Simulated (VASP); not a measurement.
Set up this calculation in VASP 6.6.1, as the native input.

| Quantity | Value |
| --- | --- |
| Task | single point |
| Functional | PBEsol |
| Potentials or basis | VASP PAW PBE potentials, release 64 (Bi_d, O, Cl) |
| Cutoff | 520 eV |
| k mesh | 2 × 2 × 2 |
| Occupations | gaussian, width 0.1 eV |
| Spin | no spin polarisation |
| Dipole correction | no |
| Further INCAR settings | LREAL = Auto; ALGO = Fast; EDIFF = 1e-07; NBANDS = 126 |

The structure of Bi8Cl8O7 (a cell with a defect) lies in POSCAR:

```
Bi8Cl8O7
1.0
    7.7979060000      0.0000000000      0.0000000000
    0.0000000000      7.7979060000      0.0000000000
    0.0000000000      0.0000000000      7.3869620000
Bi O Cl
8 7 8
Direct
    0.0031679017      0.2497447392      0.1645759109
    0.2491772791      0.0023739707      0.8347630596
   -0.0017972774      0.7499256852      0.1709254765
    0.2489024618      0.4954898148      0.8355512049
    0.4961414000      0.2498568205      0.1651075232
    0.7489522187     -0.0010583611      0.8290410862
    0.4998161045      0.7497682070      0.1708814801
    0.7489208000      0.5007117295      0.8290972662
   -0.0035857062     -0.0028759003     -0.0000125897
   -0.0040218489      0.5026174976     -0.0001050500
    0.2489396512      0.7495775148      0.0001330723
    0.5015034805     -0.0026413501     -0.0000074456
    0.7492853851      0.2498375846     -0.0002990404
    0.5019506519      0.5023239572      0.0000230135
    0.7488478317      0.7499713385     -0.0001028840
    0.0002367302      0.2497984715      0.6521230243
    0.2486370059      0.0007798247      0.3476086651
    0.0032292002      0.7501025275      0.6527609050
    0.2490122348      0.4986800303      0.3474578589
    0.4979648383      0.2496254764      0.6524239599
    0.7489027182      0.0042761480      0.3469730858
    0.4944442777      0.7500109645      0.6531201866
    0.7486168723      0.4953836325      0.3472936506
```

The input as run:

INCAR

```
SYSTEM = Bi8Cl8O7
  PREC = Accurate
  ENCUT = 520
  EDIFF = 1E-7
  ISMEAR = 0
  SIGMA = 0.1
  LREAL = Auto
  LASPH = .TRUE.
  NELM = 80
  ALGO = Fast
  ISIF = 2
  LWAVE = .FALSE.
  LCHARG = .FALSE.
  GGA = PS
  NBANDS = 126
```

KPOINTS

```
Automatic mesh
0
G
  2 2 2
  0 0 0
```

Potentials or basis: VASP PAW PBE potentials, release 64 (Bi_d, O, Cl).

Command:

```sh
$ cat potpaw_PBE.64/Bi_d/POTCAR potpaw_PBE.64/O/POTCAR potpaw_PBE.64/Cl/POTCAR > POTCAR
$ mpirun -np 1 vasp_std > vasp.out
```

Results of the run:

```
Pressure               : -0.9 GPa
Largest force          : 0.051 eV/Å
Band gap on the k mesh : 1.15 eV, indirect (least direct gap 1.46 eV)
```

Caveat: the k mesh is coarse (spacing up to 0.43 Å⁻¹), so the values aren't converged; the PAW data sets were made with another functional, which shifts forces and pressure a little; spin-orbit coupling is left out, which as a rule narrows the gap of such compounds by several tenths of an eV.

It took 5.8 min on 1 thread of Intel(R) Xeon(R) 6975P-C (Granite Rapids) (shared host), peak memory 0.61 GiB.
